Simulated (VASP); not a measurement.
# LaTl (Pm-3m) in VASP: further runs, part 2 of 2

VASP 6.6.1.

### Step 4. Single point, PBEsol (equal xx and yy strain of +1 %)

The input, INCAR:

```
SYSTEM = LaTl
PREC = Accurate ; ENCUT = 520
EDIFF = 1E-6 ; ISMEAR = -1
SIGMA = 0.05 ; LREAL = .FALSE.
LASPH = .TRUE. ; NELM = 60
ALGO = Normal ; ISIF = 2
LWAVE = .FALSE. ; LCHARG = .FALSE.
GGA = PS ; NBANDS = 19
```

The input, KPOINTS:

```
regular mesh
0
G
  10 10 10
  0 0 0
```

The input, POSCAR:

```
LaTl
1.0
    3.9753600000      0.0000000000      0.0000000000
    0.0000000000      3.9753600000      0.0000000000
    0.0000000000      0.0000000000      3.9360000000
La Tl
1 1
Direct
    0.0000000000      0.0000000000      0.0000000000
    0.5000000000      0.5000000000      0.5000000000
```

Potentials or basis: VASP PAW PBE potentials, release 64 (La, Tl_d).

On the command line:

```console
$ cat potpaw_PBE.64/La/POTCAR potpaw_PBE.64/Tl_d/POTCAR > POTCAR
$ mpirun -np 1 vasp_std > vasp.out
```

OUTCAR:

```text
SYSTEM = LaTl
   PREC = Accurate
   ENCUT = 520
   EDIFF = 1E-6
   ISMEAR = -1
   LREAL = .FALSE.
   LASPH = .TRUE.
   NELM = 60
   ISIF = 2
   GGA = PS

 ion  position               nearest neighbor table
   1  0.000  0.000  0.000-   2 3.43   2 3.43   2 3.43   2 3.43   2 3.43   2 3.43   2 3.43   2 3.43

   2  0.500  0.500  0.500-   1 3.43   1 3.43   1 3.43   1 3.43   1 3.43   1 3.43   1 3.43   1 3.43

  LATTYP: Found a simple tetragonal cell.
 ALAT       =     3.9753600000
 C/A-ratio  =     0.9900990099

  Lattice vectors:

[... 192 lines left out ...]
      5      -3.6167      2.00000
      6      -3.6111      2.00000
[... 505 lines left out ...]
      6      -3.5322      2.00000
[... 11 lines left out ...]
     18       9.4687      0.00000
     19       9.6167      0.00000

 [... further k-points ...]
[... 5 lines left out ...]
  --------------------------------------------------------------------------------------
  -------------------------------------------------------------------------------------
  Total       -0.6942456     -0.6942456     -0.6241023      0.0000000      0.0000000      0.0000000
  in kB      -17.8819842    -17.8819842    -16.0752734      0.0000000      0.0000000      0.0000000
  external PRESSURE =     -17.2797473 kB  Pullay stress =       0.0000000 kB

 VOLUME and BASIS-vectors are now :
 -----------------------------------------------------------------------------
  energy-cutoff  :      520.00
  volume of cell :       62.20
      direct lattice vectors                 reciprocal lattice vectors
     3.975360000  0.000000000  0.000000000     0.251549545  0.000000000  0.000000000
     0.000000000  3.975360000  0.000000000     0.000000000  0.251549545  0.000000000
     0.000000000  0.000000000  3.936000000     0.000000000  0.000000000  0.254065041

 POSITION                                       TOTAL-FORCE (eV/Angst)
 -----------------------------------------------------------------------------------
      0.00000      0.00000      0.00000         0.000000      0.000000      0.000000
      1.98768      1.98768      1.96800         0.000000      0.000000      0.000000
 -----------------------------------------------------------------------------------
    total drift:                                0.000000      0.000000      0.000000

  FREE ENERGIE OF THE ION-ELECTRON SYSTEM (eV)
  ---------------------------------------------------
  free  energy   TOTEN  =        -8.9022426935 eV

  energy  without entropy=       -8.8896669104  energy(sigma->0) =       -8.89595480
```

OSZICAR:

```text
N       E                     dE             d eps       ncg     rms          rms(c)
DAV:   1     0.218488498645E+03    0.21849E+03   -0.98942E+03  4972   0.176E+03
DAV:   2     0.147411453363E+02   -0.20375E+03   -0.18642E+03  6222   0.273E+02
DAV:   3    -0.756189767252E+01   -0.22303E+02   -0.20944E+02  6190   0.129E+02
DAV:   4    -0.906083048011E+01   -0.14989E+01   -0.14233E+01  9139   0.239E+01
DAV:   5    -0.909248650050E+01   -0.31656E-01   -0.31576E-01  6524   0.313E+00    0.311E+00
DAV:   6    -0.892769051467E+01    0.16480E+00   -0.51528E-01  7361   0.456E+00    0.200E+00
DAV:   7    -0.890502924751E+01    0.22661E-01   -0.63433E-02  6463   0.182E+00    0.111E+00
DAV:   8    -0.890128845211E+01    0.37408E-02   -0.13942E-02  7602   0.794E-01    0.108E-01
DAV:   9    -0.890170541711E+01   -0.41697E-03   -0.15160E-03  9077   0.272E-01    0.771E-02
DAV:  10    -0.890215167278E+01   -0.44626E-03   -0.22516E-03  6189   0.260E-01    0.613E-02
DAV:  11    -0.890221637863E+01   -0.64706E-04   -0.57053E-04  9517   0.116E-01    0.238E-02
DAV:  12    -0.890224093798E+01   -0.24559E-04   -0.19203E-04  6295   0.733E-02    0.130E-02
DAV:  13    -0.890224218727E+01   -0.12493E-05   -0.21366E-05  9346   0.320E-02    0.744E-03
DAV:  14    -0.890224269346E+01   -0.50619E-06   -0.43478E-06  6473   0.126E-02
   1 F= -.89022427E+01 E0= -.88959548E+01  d E =-.125758E-01
```

stdout:

```text
POSCAR found type information on POSCAR LaTl
 POSCAR found :  2 types and       2 ions
 scaLAPACK will be used
 -----------------------------------------------------------------------------
|                                                                             |
|                                                                             |
|     You enforced a specific xc type in the INCAR file but a different       |
|     I HOPE YOU KNOW WHAT YOU ARE DOING!                                     |
|                                                                             |
 -----------------------------------------------------------------------------

 LDA part: xc-table for (Slater+PW92), standard interpolation
 POSCAR, INCAR and KPOINTS ok, starting setup
 FFT: planning ... GRIDC
 FFT: planning ... GRID_SOFT
 FFT: planning ... GRID
 WAVECAR not read
 entering main loop
```

Wall time 3.3 min (1 thread of AMD EPYC 7R43 (Zen 3), shared host); peak memory 0.28 GiB.

Results:

```yaml
Free_energy: -8.9022 eV
Pressure: -1.7 GPa
Band_gap_on_the_k_mesh: none (metal or under the smearing width)
```

Caveat: the PAW data sets were made with another functional, which shifts forces and pressure a little. The run has no spin-orbit coupling, so splittings on La, Tl are missing.

### Step 5. Overview

```tsv
cell	gap on the mesh (eV)	pressure (GPa)
equal xx and yy strain of -2 %	none	1.5
equal xx and yy strain of -1 %	none	0.3
equal xx and yy strain of +1 %	none	-1.7
```

Alike in all rows: task single point; level PBEsol; potentials or basis VASP PAW PBE potentials, release 64 (La, Tl_d); no spin polarisation; k mesh 10 × 10 × 10; cutoff (eV) 520; smearing fermi-dirac 0.05 eV.

Caveats: the PAW data sets were made with another functional, which shifts forces and pressure a little.

Total energies depend on the potentials used, so only differences within one code and one set of settings carry meaning.
